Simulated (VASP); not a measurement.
# Co3W (Pm-3m) in VASP: further runs, part 2 of 2

VASP 6.6.1. Earlier steps stand in the parts before.

### 4 Single point, PBEsol, collinear spin, ferromagnetic start

This run uses another cell than the first one, of 10.89 Å³/atom.

INCAR

```
  PREC = Accurate
  ENCUT = 520
  EDIFF = 1E-6
  ISMEAR = 0
  SIGMA = 0.1
  LREAL = F
  LASPH = T
  NELM = 150
  ALGO = Normal
  ISIF = 2
  LWAVE = F
  LCHARG = F
  ISPIN = 2
  MAGMOM = 3 3 3 0
  LORBIT = 11
  LMAXMIX = 4
  GGA = PS
  NBANDS = 32
```

KPOINTS

```
regular mesh
0
Gamma
  12 12 12
```

POSCAR

```
Co3W
1.0
    3.5186661107      0.0000000000      0.0000000000
    0.0000000000      3.5186661107      0.0000000000
    0.0000000000      0.0000000000      3.5186661107
Co W
3 1
Direct
    0.5000000000      0.5000000000      0.0000000000
    0.5000000000      0.0000000000      0.5000000000
    0.0000000000      0.5000000000      0.5000000000
    0.0000000000      0.0000000000      0.0000000000
```

Potentials or basis: VASP PAW PBE potentials, release 64 (Co, W_sv).

Launch:

```sh
$ cat potpaw_PBE.64/Co/POTCAR potpaw_PBE.64/W_sv/POTCAR > POTCAR
$ mpirun -np 1 vasp_std > vasp.out
```

OUTCAR:

```text
PREC = Accurate
   ENCUT = 520
   EDIFF = 1E-6
   ISMEAR = 0
   LREAL = F
   LASPH = T
   NELM = 150
   ISIF = 2
   ISPIN = 2
   LORBIT = 11
   GGA = PS

 ion  position               nearest neighbor table
   1  0.500  0.500  0.000-   2 2.49   3 2.49   4 2.49   2 2.49   3 2.49   2 2.49   4 2.49   2 2.49
                             3 2.49   4 2.49   3 2.49   4 2.49
   2  0.500  0.000  0.500-   1 2.49   3 2.49   4 2.49   1 2.49   4 2.49   1 2.49   3 2.49   1 2.49
                             3 2.49   4 2.49   4 2.49   3 2.49
   3  0.000  0.500  0.500-   1 2.49   2 2.49   4 2.49   1 2.49   4 2.49   2 2.49   4 2.49   4 2.49
                             1 2.49   2 2.49   1 2.49   2 2.49
   4  0.000  0.000  0.000-   1 2.49   2 2.49   3 2.49   2 2.49   3 2.49   1 2.49   3 2.49   3 2.49
                             1 2.49   2 2.49   2 2.49   1 2.49

  LATTYP: Found a simple cubic cell.
 ALAT       =     3.5186661107

  Lattice vectors:

 A1 = (   3.5186661107,   0.0000000000,   0.0000000000)
 A2 = (   0.0000000000,   3.5186661107,   0.0000000000)
 A3 = (   0.0000000000,   0.0000000000,   3.5186661107)

Analysis of symmetry for initial positions (statically):
=====================================================================
 Subroutine PRICEL returns:
 Original cell was already a primitive cell.

 Routine SETGRP: Setting up the symmetry group for a
 simple cubic supercell.

 Subroutine GETGRP returns: Found 48 space group operations
 (whereof 48 operations were pure point group operations)
 out of a pool of 48 trial point group operations.

The static configuration has the point symmetry O_h .

Analysis of symmetry for dynamics (positions and initial velocities):
=====================================================================
 Subroutine PRICEL returns:
 Original cell was already a primitive cell.

 Routine SETGRP: Setting up the symmetry group for a
 simple cubic supercell.

[... 171 lines left out ...]
  energy without entropy =      -37.35689459  energy(sigma->0) =      -37.36498634

 E-fermi :  12.0587     XC(G=0): -14.2733

 val. band max:       12.0558251334   @ k =   0.1667   0.1667   0.0000
 cond. band min:      12.0590420500   @ k =   0.0833   0.0833   0.0000
 fundamental gap:      0.0032169166
 Fermi energy:        12.0586729447

 spin component 1

 k-point     1 :       0.0000    0.0000    0.0000
  band No.  band energies     occupation
      1     -62.3137      1.00000
      2     -26.5300      1.00000
      3     -26.5300      1.00000
      4     -26.5300      1.00000
      5       2.2577      1.00000
      6       5.7137      1.00000
[... 829 lines left out ...]
     31      24.8857      0.00000
     32      25.1880      0.00000

 [... further k-points ...]

 spin component 2

 k-point     1 :       0.0000    0.0000    0.0000
  band No.  band energies     occupation
      1     -62.3422      1.00000
      2     -26.5679      1.00000
      3     -26.5679      1.00000
      4     -26.5679      1.00000
      5       2.2448      1.00000
      6       5.7493      1.00000
[... 829 lines left out ...]
     31      24.9147      0.00000
     32      25.2266      0.00000

 [... further k-points ...]

------------------------ aborting loop because EDIFF is reached ----------------------------------------

  FORCE on cell =-STRESS in cart. coord.  units (eV):
  Direction    XX          YY          ZZ          XY          YZ          ZX
  --------------------------------------------------------------------------------------
  -------------------------------------------------------------------------------------
  Total        2.3127530      2.3127530      2.3127530     -0.0000000     -0.0000000      0.0000000
  in kB       85.0561374     85.0561374     85.0561374     -0.0000000     -0.0000000      0.0000000
  external PRESSURE =      85.0561374 kB  Pullay stress =       0.0000000 kB

 VOLUME and BASIS-vectors are now :
 -----------------------------------------------------------------------------
  energy-cutoff  :      520.00
  volume of cell :       43.56
      direct lattice vectors                 reciprocal lattice vectors
     3.518666111  0.000000000  0.000000000     0.284198605  0.000000000  0.000000000
     0.000000000  3.518666111  0.000000000     0.000000000  0.284198605  0.000000000
     0.000000000  0.000000000  3.518666111     0.000000000  0.000000000  0.284198605

 POSITION                                       TOTAL-FORCE (eV/Angst)
 -----------------------------------------------------------------------------------
      1.75933      1.75933      0.00000         0.000000      0.000000      0.000000
      1.75933      0.00000      1.75933         0.000000      0.000000      0.000000
      0.00000      1.75933      1.75933         0.000000      0.000000      0.000000
      0.00000      0.00000      0.00000         0.000000      0.000000      0.000000
 -----------------------------------------------------------------------------------
    total drift:                                0.000000      0.000000      0.000000

  FREE ENERGIE OF THE ION-ELECTRON SYSTEM (eV)
  ---------------------------------------------------
  free  energy   TOTEN  =       -37.3730780910 eV

  energy  without entropy=      -37.3568945874  energy(sigma->0) =      -37.36498634

 total charge

# of ion       s       p       d       tot
------------------------------------------
    1        0.536   0.645   7.414   8.596
    2        0.536   0.645   7.414   8.596
    3        0.536   0.645   7.414   8.596
    4        2.463   6.363   3.353  12.180
--------------------------------------------------
tot          4.071   8.299  25.596  37.967

 magnetization (x)

# of ion       s       p       d       tot
------------------------------------------
    1       -0.002  -0.007   0.194   0.185
    2       -0.002  -0.007   0.194   0.185
    3       -0.002  -0.007   0.194   0.185
    4       -0.002  -0.008  -0.059  -0.070
--------------------------------------------------
tot         -0.008  -0.029   0.523   0.486
```

OSZICAR:

```text
N       E                     dE             d eps       ncg     rms          rms(c)
DAV:   1     0.321114945049E+03    0.32111E+03   -0.18385E+04 10856   0.171E+03
DAV:   2    -0.186455670605E+02   -0.33976E+03   -0.32055E+03 10872   0.393E+02
DAV:   3    -0.396615183288E+02   -0.21016E+02   -0.19818E+02 12368   0.113E+02
[... 11 lines left out ...]
DAV:  15    -0.373730551960E+02   -0.48868E-04   -0.10952E-04 13752   0.123E-01    0.270E-02
DAV:  16    -0.373730688365E+02   -0.13640E-04   -0.32331E-05 15928   0.551E-02    0.162E-02
DAV:  17    -0.373730769602E+02   -0.81238E-05   -0.32227E-05 13632   0.664E-02    0.542E-03
DAV:  18    -0.373730779725E+02   -0.10122E-05   -0.51554E-06 10440   0.197E-02    0.191E-03
DAV:  19    -0.373730780910E+02   -0.11852E-06   -0.33314E-07  5680   0.466E-03
   1 F= -.37373078E+02 E0= -.37364986E+02  d E =-.161835E-01  mag=     0.4711
```

Wall time 2.5 min (1 thread of Oxide Virtual Turin-like, shared host); peak memory 0.27 GiB.

Results:

```
Free energy                                           : -37.3731 eV
Pressure                                              : 8.5 GPa
Net moment                                            : 0.47 μB per cell
Site moments                                          : Co +0.18; W -0.07 μB
Valence electrons inside the program's atomic spheres : Co 8.60; W 12.18
```

Levels at points of the mesh, in eV from the Fermi level:
Spin up:
```tsv
k point	band 19	band 20	band 21	band 22	band 23	band 24
(0.00, 0.00, 0.00)	0.23	0.23	1.97	1.97	2.83	2.83
(0.50, 0.00, 0.00)	-1.17	-0.38	-0.06	-0.06	0.23	1.06
(0.50, 0.50, 0.00)	-1.34	-1.13	-0.89	0.62	0.62	1.10
(0.50, 0.50, 0.50)	-0.03	-0.03	0.23	0.23	0.23	1.62
```
Spin down:
| k point | band 16 | band 17 | band 18 | band 19 | band 20 | band 21 | band 22 | band 23 | band 24 | band 25 |
| --- | --- | --- | --- | --- | --- | --- | --- | --- | --- | --- |
| (0.00, 0.00, 0.00) | -0.46 | 0.11 | 0.51 | 0.51 | 0.51 | 2.07 | 2.07 | 2.83 | 2.83 | 2.83 |
| (0.50, 0.00, 0.00) | -1.20 | -1.04 | -1.04 | -1.00 | -0.23 | 0.06 | 0.06 | 0.52 | 1.18 | 1.25 |
| (0.50, 0.50, 0.00) | -2.47 | -1.38 | -1.20 | -1.20 | -0.99 | -0.62 | 0.73 | 0.73 | 1.05 | 1.96 |
| (0.50, 0.50, 0.50) | -1.91 | -0.61 | 0.22 | 0.22 | 0.22 | 0.23 | 0.23 | 0.23 | 1.78 | 1.78 |

Caveat: the cell stands under pressure; the PAW data sets were made with another functional, which shifts forces and pressure a little; spin-orbit coupling is left out, which moves the levels of the heavy elements.
